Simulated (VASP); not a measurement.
**Band gap of AlP: cutoff, mesh and cell**

Aim: test what besides the functional moves the gap of AlP. The starting structure is a computed structure from the Materials Project. Cell and atoms stay as given unless a step says otherwise.

Main program and level: VASP 6.6.1; Kohn-Sham DFT with plane waves and PAW; LDA.

**1. The structure**

It takes space group F-43m (No. 216, cubic). The conventional cell has a = 5.473 Å, b = 5.473 Å, c = 5.473 Å, α = 90.00°, β = 90.00°, γ = 90.00°. P has 4 Al at 2.37 Å nearest. Nearest to Al lie 4 P at 2.37 Å. Farther neighbours are not listed.

As a file:

```xyz
2
Lattice="0.0000 2.7365 2.7365 2.7365 0.0000 2.7365 2.7365 2.7365 0.0000" Properties=species:S:1:pos:R:3 pbc="T T T"
P     1.3682    1.3682    1.3682
Al    0.0000    0.0000    0.0000
```

**2. Reference bands**

INCAR

```
SYSTEM = AlP
PREC = Accurate
ENCUT = 350
EDIFF = 1E-06
NELM = 100
ISMEAR = 0
SIGMA = 0.03
LREAL = .FALSE.
ALGO = Normal
GGA = CA
NBANDS = 16
LORBIT = 11
LWAVE = .FALSE.
LCHARG = .FALSE.
KPAR = 8
LASPH = .TRUE.
```

POSCAR

```
AlP
1.0
    0.0000000000      2.7364837130      2.7364837130
    2.7364837130      0.0000000000      2.7364837130
    2.7364837130      2.7364837130      0.0000000000
P Al
1 1
Direct
    0.2500000000      0.2500000000      0.2500000000
    0.0000000000      0.0000000000      0.0000000000
```

KPOINTS

```
Automatic mesh
0
Gamma
8 8 8
0 0 0
```

KPOINTS_OPT

```
Line mode
10
Line-mode
Reciprocal
  0.00000000   0.00000000   0.00000000 GAMMA
  0.50000000   0.00000000   0.50000000 X

  0.50000000   0.00000000   0.50000000 X
  0.50000000   0.25000000   0.75000000 W

  0.50000000   0.25000000   0.75000000 W
  0.37500000   0.37500000   0.75000000 K

  0.37500000   0.37500000   0.75000000 K
  0.00000000   0.00000000   0.00000000 GAMMA

  0.00000000   0.00000000   0.00000000 GAMMA
  0.50000000   0.50000000   0.50000000 L

  0.50000000   0.50000000   0.50000000 L
  0.62500000   0.25000000   0.62500000 U

  0.62500000   0.25000000   0.62500000 U
  0.50000000   0.25000000   0.75000000 W

  0.50000000   0.25000000   0.75000000 W
  0.50000000   0.50000000   0.50000000 L

  0.50000000   0.50000000   0.50000000 L
  0.37500000   0.37500000   0.75000000 K

  0.62500000   0.25000000   0.62500000 U
  0.50000000   0.00000000   0.50000000 X
```

Potentials, in the order of the species: P and Al (LDA family, release 64).

Launch:

```bash
> mpirun -np 8 vasp_std
```

Log:

```text
[banner, memory and clock lines left out]
running    8 mpi-ranks, on    1 nodes
 distrk:  each k-point on    1 cores,    8 groups
 distr:  one band on    1 cores,    1 groups

 POSCAR found type information on POSCAR P Al
 POSCAR found :  2 types and       2 ions
|                                                                             |
|           W    W    AA    RRRRR   N    N  II  N    N   GGGG   !!!           |
|           W    W   A  A   R    R  NN   N  II  NN   N  G    G  !!!           |
|           W    W  A    A  R    R  N N  N  II  N N  N  G       !!!           |
|           W WW W  AAAAAA  RRRRR   N  N N  II  N  N N  G  GGG   !            |
|           WW  WW  A    A  R   R   N   NN  II  N   NN  G    G                |
|           W    W  A    A  R    R  N    N  II  N    N   GGGG   !!!           |
|                                                                             |
|     For optimal performance we recommend to set                             |
|       NCORE = 2 up to number-of-cores-per-socket                            |
|     NCORE specifies how many cores store one orbital (NPAR=cpu/NCORE).      |
|     This setting can greatly improve the performance of VASP for DFT.       |
|     The default, NCORE=1 might be grossly inefficient on modern             |
|     multi-core architectures or massively parallel machines. Do your        |
|     Unfortunately you need to use the default for GW and RPA                |
|     calculations (for HF NCORE is supported but not extensively tested      |
|     yet).                                                                   |
|                                                                             |

 LDA part: xc-table for (Slater(with rela. corr.)+CA(PZ))
 , standard interpolation
 POSCAR, INCAR and KPOINTS ok, starting setup
 FFT: planning ... GRIDC
 FFT: planning ... GRID_SOFT
 FFT: planning ... GRID
 WAVECAR not read
 entering main loop
       N       E                     dE             d eps       ncg     rms          rms(c)
DAV:   1     0.599899502329E+01    0.59990E+01   -0.23016E+03   944   0.265E+02
DAV:   2    -0.112642723263E+02   -0.17263E+02   -0.16495E+02  1240   0.646E+01
DAV:   3    -0.118297575260E+02   -0.56549E+00   -0.56501E+00  1184   0.105E+01
DAV:   4    -0.118336278755E+02   -0.38703E-02   -0.38702E-02  1248   0.105E+00
DAV:   5    -0.118336773688E+02   -0.49493E-04   -0.49493E-04  1208   0.112E-01    0.461E+00
DAV:   6    -0.114739153471E+02    0.35976E+00   -0.55215E-01  1208   0.209E+00    0.288E+00
DAV:   7    -0.114112417947E+02    0.62674E-01   -0.18536E-01  1272   0.130E+00    0.139E+00
DAV:   8    -0.114061325953E+02    0.51092E-02   -0.13840E-02  1080   0.419E-01    0.128E-01
DAV:   9    -0.114060264030E+02    0.10619E-03   -0.95540E-04  1240   0.119E-01    0.681E-02
DAV:  10    -0.114060343012E+02   -0.78982E-05   -0.39379E-05  1184   0.234E-02    0.375E-02
DAV:  11    -0.114060387634E+02   -0.44622E-05   -0.13456E-05  1176   0.141E-02    0.197E-02
DAV:  12    -0.114060384286E+02    0.33482E-06   -0.40223E-07   872   0.274E-03
   1 F= -.11406038E+02 E0= -.11406038E+02  d E =-.105122E-27
 Start KPOINTS_OPT (optional k-point list driver)
k-point batch [1-29\100]
       N       E                     dE             ncg
DAV:   1     0.447410487330E+03   -0.56680E+04      976
DAV:   2    -0.228097550483E+02   -0.47022E+03     1240
DAV:   3    -0.371388005279E+02   -0.14329E+02     1216
DAV:   4    -0.372366164045E+02   -0.97816E-01     1248
DAV:   5    -0.372378637066E+02   -0.12473E-02     1176
DAV:   6    -0.372378860607E+02   -0.22354E-04     1224
DAV:   7    -0.372378864668E+02   -0.40615E-06      992
[...]
k-point batch [88-100\100]
       N       E                     dE             ncg
DAV:   1     0.383053102785E+04   -0.29680E+04      424
DAV:   2     0.361234088739E+04   -0.21819E+03      576
DAV:   3     0.360574311619E+04   -0.65978E+01      512
DAV:   4     0.360569563075E+04   -0.47485E-01      552
DAV:   5     0.360569497320E+04   -0.65755E-03      512
DAV:   6     0.360569496051E+04   -0.12684E-04      552
DAV:   7     0.360569496026E+04   -0.25744E-06      456
```

Wall time 3.4 s (8 MPI ranks of Intel Xeon Platinum 8488C (Sapphire Rapids), shared host); peak memory 1 GiB; 20 s of CPU time.

The logs omit lines about the potential files and the build; timing stands in the text.

From OUTCAR (step 2):

```text
ion  position               nearest neighbor table
   1  0.250  0.250  0.250-   2 2.37   2 2.37   2 2.37   2 2.37
   2  0.000  0.000  0.000-   1 2.37   1 2.37   1 2.37   1 2.37

  LATTYP: Found a face centered cubic cell.
 ALAT       =     5.4729674260

 Subroutine GETGRP returns: Found 24 space group operations
 (whereof 24 operations were pure point group operations)

The static configuration has the point symmetry T_d .

 Found     29 irreducible k-points:

   k-points           NKPTS =     29   k-points in BZ     NKDIM =     29   number of bands    NBANDS=     16

   dimension x,y,z NGX =    24 NGY =   24 NGZ =   24
   dimension x,y,z NGXF=    48 NGYF=   48 NGZF=   48

   ENCUT  =  350.0 eV  25.72 Ry    5.07 a.u.   5.90  5.90  5.90*2*pi/ulx,y,z

   NELECT =       8.0000    total number of electrons

 k-points in reciprocal lattice and weights: Automatic mesh
   0.00000000  0.00000000  0.00000000       0.002
   0.12500000  0.00000000  0.00000000       0.016
   0.25000000  0.00000000  0.00000000       0.016
   0.37500000  0.00000000  0.00000000       0.016
   0.50000000  0.00000000  0.00000000       0.008
   0.12500000  0.12500000  0.00000000       0.012
   0.25000000  0.12500000  0.00000000       0.047
   0.37500000  0.12500000  0.00000000       0.047
   0.50000000  0.12500000  0.00000000       0.047
[...]
-0.37500000  0.50000000  0.12500000       0.023
  -0.25000000  0.50000000  0.25000000       0.012

 average (electrostatic) potential at core
       1 -83.8347       2 -73.3620

 E-fermi :   4.6084

 k-point     1 :       0.0000    0.0000    0.0000
  band No.  band energies     occupation
      1      -7.0797      2.00000
      2       4.3855      2.00000
      3       4.3855      2.00000
      4       4.3855      2.00000
      5       7.4432      0.00000
      6       8.8488      0.00000
      7       8.8488      0.00000
      8       8.8488      0.00000
      9      13.1919      0.00000
    ...

 k-point     2 :       0.1250    0.0000    0.0000
  band No.  band energies     occupation
      1      -6.9077      2.00000
      2       3.1400      2.00000
      3       4.2364      2.00000
      4       4.2364      2.00000
      5       7.9039      0.00000
      6       9.1312      0.00000
      7       9.1312      0.00000
      8       9.3297      0.00000
      9      12.6831      0.00000
    ...

 k-point     3 :       0.2500    0.0000    0.0000
  band No.  band energies     occupation
      1      -6.4233      2.00000
      2       1.1874      2.00000
      3       3.9415      2.00000
      4       3.9415      2.00000
      5       7.5397      0.00000
      6       9.4389      0.00000
      7       9.4389      0.00000
      8      11.1204      0.00000
      9      12.6432      0.00000
    ...

  Total       -0.4646406     -0.4646406     -0.4646406      0.0000000      0.0000000      0.0000000
  in kB      -18.1643179    -18.1643179    -18.1643179      0.0000000      0.0000000      0.0000000
  external PRESSURE =     -18.1643179 kB  Pullay stress =       0.0000000 kB

  energy-cutoff  :      350.00
  volume of cell :       40.98
      direct lattice vectors                 reciprocal lattice vectors
     0.000000000  2.736483713  2.736483713    -0.182716235  0.182716235  0.182716235
     2.736483713  0.000000000  2.736483713     0.182716235 -0.182716235  0.182716235
     2.736483713  2.736483713  0.000000000     0.182716235  0.182716235 -0.182716235

 POSITION                                       TOTAL-FORCE (eV/Angst)
 -----------------------------------------------------------------------------------
      1.36824      1.36824      1.36824        -0.000000     -0.000000     -0.000000
      0.00000      0.00000      0.00000         0.000000      0.000000      0.000000
 -----------------------------------------------------------------------------------
    total drift:                                0.000000      0.000000     -0.000000

  FREE ENERGIE OF THE ION-ELECTRON SYSTEM (eV)
  ---------------------------------------------------
  free  energy   TOTEN  =       -11.4060384286 eV

  energy  without entropy=      -11.4060384286  energy(sigma->0) =      -11.40603843

 total charge
# of ion       s       p       d       tot
------------------------------------------
    1        1.015   1.589   0.000   2.604
    2        0.403   0.391   0.000   0.795
--------------------------------------------------
tot          1.418   1.980   0.000   3.398

[... 3 further parts left out ...]
```

The reference gap is 1.455 eV.

**3. Bands with cell and atoms relaxed by LDA**

Against step 2 the input has another starting structure. The cell comes from a relaxation at this level, not shown (40.14 Å³).

INCAR is that of step 2.

POSCAR

```
AlP
1.0
    0.0000000000      2.7175219573      2.7175219573
    2.7175219573      0.0000000000      2.7175219573
    2.7175219573      2.7175219573      0.0000000000
P Al
1 1
Direct
    0.2500000000      0.2500000000      0.2500000000
    0.0000000000      0.0000000000      0.0000000000
```

KPOINTS is that of step 2.

KPOINTS_OPT is that of step 2.

Launch:

```bash
> mpirun -np 8 vasp_std
```

Log:

```text
[banner, memory and clock lines left out]
running    8 mpi-ranks, on    1 nodes
[...]
[... a notice as in an earlier step ...]

 LDA part: xc-table for (Slater(with rela. corr.)+CA(PZ))
 , standard interpolation
 POSCAR, INCAR and KPOINTS ok, starting setup
[...]
entering main loop
       N       E                     dE             d eps       ncg     rms          rms(c)
DAV:   1     0.626623140673E+01    0.62662E+01   -0.22175E+03   960   0.269E+02
DAV:   2    -0.112728572103E+02   -0.17539E+02   -0.16852E+02  1272   0.664E+01
DAV:   3    -0.118443519734E+02   -0.57149E+00   -0.57106E+00  1104   0.105E+01
DAV:   4    -0.118479530489E+02   -0.36011E-02   -0.36010E-02  1312   0.102E+00
[...]
DAV:  10    -0.114107236431E+02   -0.58906E-05   -0.39245E-05  1224   0.233E-02    0.393E-02
DAV:  11    -0.114107277888E+02   -0.41457E-05   -0.14335E-05  1112   0.145E-02    0.217E-02
DAV:  12    -0.114107274190E+02    0.36979E-06   -0.43566E-07   944   0.283E-03
   1 F= -.11410727E+02 E0= -.11410727E+02  d E =-.427747E-29
 Start KPOINTS_OPT (optional k-point list driver)
k-point batch [1-29\100]
       N       E                     dE             ncg
DAV:   1     0.477908519240E+03   -0.57698E+04      944
DAV:   2     0.949915783115E+01   -0.46841E+03     1224
DAV:   3    -0.446737932476E+01   -0.13967E+02     1224
DAV:   4    -0.455617980876E+01   -0.88800E-01     1168
DAV:   5    -0.455726615678E+01   -0.10863E-02     1264
DAV:   6    -0.455728443110E+01   -0.18274E-04     1192
DAV:   7    -0.455728475017E+01   -0.31907E-06     1064
[...]
k-point batch [88-100\100]
       N       E                     dE             ncg
DAV:   1     0.396847067532E+04   -0.31374E+04      416
DAV:   2     0.374459572055E+04   -0.22387E+03      568
DAV:   3     0.373865317841E+04   -0.59425E+01      536
DAV:   4     0.373861460091E+04   -0.38577E-01      504
DAV:   5     0.373861411757E+04   -0.48334E-03      544
DAV:   6     0.373861410918E+04   -0.83975E-05      544
DAV:   7     0.373861410903E+04   -0.14935E-06      440
```

Elapsed: 3.6 s, on 8 MPI ranks; peak memory 1 GiB; 21 s of CPU time.

From OUTCAR (step 3):

```text
  Total       -0.0035623     -0.0035623     -0.0035623      0.0000000      0.0000000     -0.0000000
  in kB       -0.1421962     -0.1421962     -0.1421962      0.0000000      0.0000000     -0.0000000
  external PRESSURE =      -0.1421962 kB  Pullay stress =       0.0000000 kB

 POSITION                                       TOTAL-FORCE (eV/Angst)
 -----------------------------------------------------------------------------------
      1.35876      1.35876      1.35876         0.000000      0.000000      0.000000
      0.00000      0.00000      0.00000        -0.000000     -0.000000     -0.000000
 -----------------------------------------------------------------------------------
    total drift:                               -0.000000     -0.000000     -0.000000

  FREE ENERGIE OF THE ION-ELECTRON SYSTEM (eV)
  ---------------------------------------------------
  free  energy   TOTEN  =       -11.4107274190 eV

  energy  without entropy=      -11.4107274190  energy(sigma->0) =      -11.41072742

[... 1 part as in an earlier step ...]

[... 2 further parts left out ...]
[key lines of the parts left out:]
E-fermi :   4.8071
```

With cell and atoms relaxed by LDA the gap is 1.416 eV, -0.039 eV from the reference.

**4. Bands with no band path**

Against step 2 the input has no band path (also changed: NBANDS).

INCAR, as its differences from that of step 3:

```diff
@@ -10,3 +10,3 @@
 GGA = CA
-NBANDS = 16
+NBANDS = 10
 LORBIT = 11
```

POSCAR

```
AlP
1.0
    0.0000000000      2.7364837130      2.7364837130
    2.7364837130      0.0000000000      2.7364837130
    2.7364837130      2.7364837130      0.0000000000
P Al
1 1
Direct
    0.2500000000      0.2500000000      0.2500000000
    0.0000000000      0.0000000000      0.0000000000
```

KPOINTS is that of step 3.

Launch:

```bash
> mpirun -np 8 vasp_std
```

Log:

```text
[... set-up lines as in an earlier step ...]
 entering main loop
       N       E                     dE             d eps       ncg     rms          rms(c)
DAV:   1     0.578167254657E+01    0.57817E+01   -0.24917E+03   596   0.430E+02
DAV:   2    -0.111988920771E+02   -0.16981E+02   -0.15926E+02   768   0.776E+01
DAV:   3    -0.118291191463E+02   -0.63023E+00   -0.62957E+00   734   0.150E+01
DAV:   4    -0.118336347329E+02   -0.45156E-02   -0.45151E-02   714   0.146E+00
[...]
DAV:  10    -0.114060366186E+02   -0.15743E-04   -0.42298E-05   684   0.358E-02    0.166E-02
DAV:  11    -0.114060385730E+02   -0.19544E-05   -0.41270E-06   694   0.115E-02    0.112E-02
DAV:  12    -0.114060383890E+02    0.18398E-06   -0.12471E-06   334   0.489E-03
   1 F= -.11406038E+02 E0= -.11406038E+02  d E =-.954911E-23
```

Run time: 1.8 s. Hardware: 8 MPI ranks; peak memory 0.96 GiB; 7 s of CPU time.

Parts of OUTCAR (step 4):

```text
  Total       -0.4678645     -0.4678645     -0.4678645      0.0000000      0.0000000      0.0000000
  in kB      -18.2903513    -18.2903513    -18.2903513      0.0000000      0.0000000      0.0000000
  external PRESSURE =     -18.2903513 kB  Pullay stress =       0.0000000 kB

 POSITION                                       TOTAL-FORCE (eV/Angst)
 -----------------------------------------------------------------------------------
      1.36824      1.36824      1.36824         0.000000     -0.000000     -0.000000
      0.00000      0.00000      0.00000        -0.000000      0.000000      0.000000
 -----------------------------------------------------------------------------------
    total drift:                                0.000000      0.000000     -0.000000

  FREE ENERGIE OF THE ION-ELECTRON SYSTEM (eV)
  ---------------------------------------------------
  free  energy   TOTEN  =       -11.4060383890 eV

  energy  without entropy=      -11.4060383890  energy(sigma->0) =      -11.40603839

[... 1 part as in an earlier step ...]

[... 2 further parts left out ...]
[key lines of the parts left out:]
E-fermi :   4.5844
```

With no band path the gap is 1.455 eV, +0.000 eV from the reference, read on the mesh alone.

**5. Bands with a cutoff of 500 eV**

Against step 2 the input has ENCUT = 500.

INCAR, as its differences from that of step 4:

```diff
@@ -2,3 +2,3 @@
 PREC = Accurate
-ENCUT = 350
+ENCUT = 500
 EDIFF = 1E-06
@@ -10,3 +10,3 @@
 GGA = CA
-NBANDS = 10
+NBANDS = 16
 LORBIT = 11
```

POSCAR is that of step 4.

KPOINTS is that of step 4.

KPOINTS_OPT is that of step 3.

Launch:

```bash
> mpirun -np 8 vasp_std
```

Log:

```text
[... set-up lines as in an earlier step ...]
 entering main loop
       N       E                     dE             d eps       ncg     rms          rms(c)
DAV:   1     0.979139333128E+01    0.97914E+01   -0.27909E+03   928   0.365E+02
DAV:   2    -0.110437443191E+02   -0.20835E+02   -0.19854E+02  1248   0.750E+01
DAV:   3    -0.118295762889E+02   -0.78583E+00   -0.78489E+00  1200   0.125E+01
DAV:   4    -0.118351637483E+02   -0.55875E-02   -0.55871E-02  1200   0.129E+00
[...]
DAV:  10    -0.114075104325E+02   -0.80496E-05   -0.40430E-05  1224   0.242E-02    0.376E-02
DAV:  11    -0.114075149453E+02   -0.45128E-05   -0.13689E-05  1112   0.143E-02    0.197E-02
DAV:  12    -0.114075146102E+02    0.33508E-06   -0.40380E-07   960   0.279E-03
   1 F= -.11407515E+02 E0= -.11407515E+02  d E =-.149539E-26
 Start KPOINTS_OPT (optional k-point list driver)
k-point batch [1-29\100]
       N       E                     dE             ncg
DAV:   1     0.544972576164E+03   -0.66512E+04      928
DAV:   2    -0.184396728468E+02   -0.56341E+03     1216
DAV:   3    -0.372069685668E+02   -0.18767E+02     1304
DAV:   4    -0.373419041720E+02   -0.13494E+00     1144
DAV:   5    -0.373438183194E+02   -0.19141E-02     1296
DAV:   6    -0.373438552957E+02   -0.36976E-04     1120
DAV:   7    -0.373438560398E+02   -0.74414E-06     1128
[...]
k-point batch [88-100\100]
       N       E                     dE             ncg
DAV:   1     0.505282973581E+04   -0.36547E+04      416
DAV:   2     0.480379703617E+04   -0.24903E+03      560
DAV:   3     0.479547668957E+04   -0.83203E+01      584
DAV:   4     0.479541308862E+04   -0.63601E-01      504
DAV:   5     0.479541209525E+04   -0.99336E-03      600
DAV:   6     0.479541207476E+04   -0.20491E-04      512
DAV:   7     0.479541207433E+04   -0.43481E-06      520
```

Elapsed: 6.8 s, on 8 MPI ranks; peak memory 1.2 GiB.

[end of part 1 of 2]

[Lines on the potential files, build, host, timing and source positions are cut from VASP's logs without a mark.]

[Logs are printed without paths, hosts, clocks, repeated set-up lines and the standing remarks that a program may print on its own settings, such as how far it seeks lower states.]

[Hosts, paths, dates, database ids (printed as entryN), source tags and the programs' standing remarks are cut or masked in the printed files.]
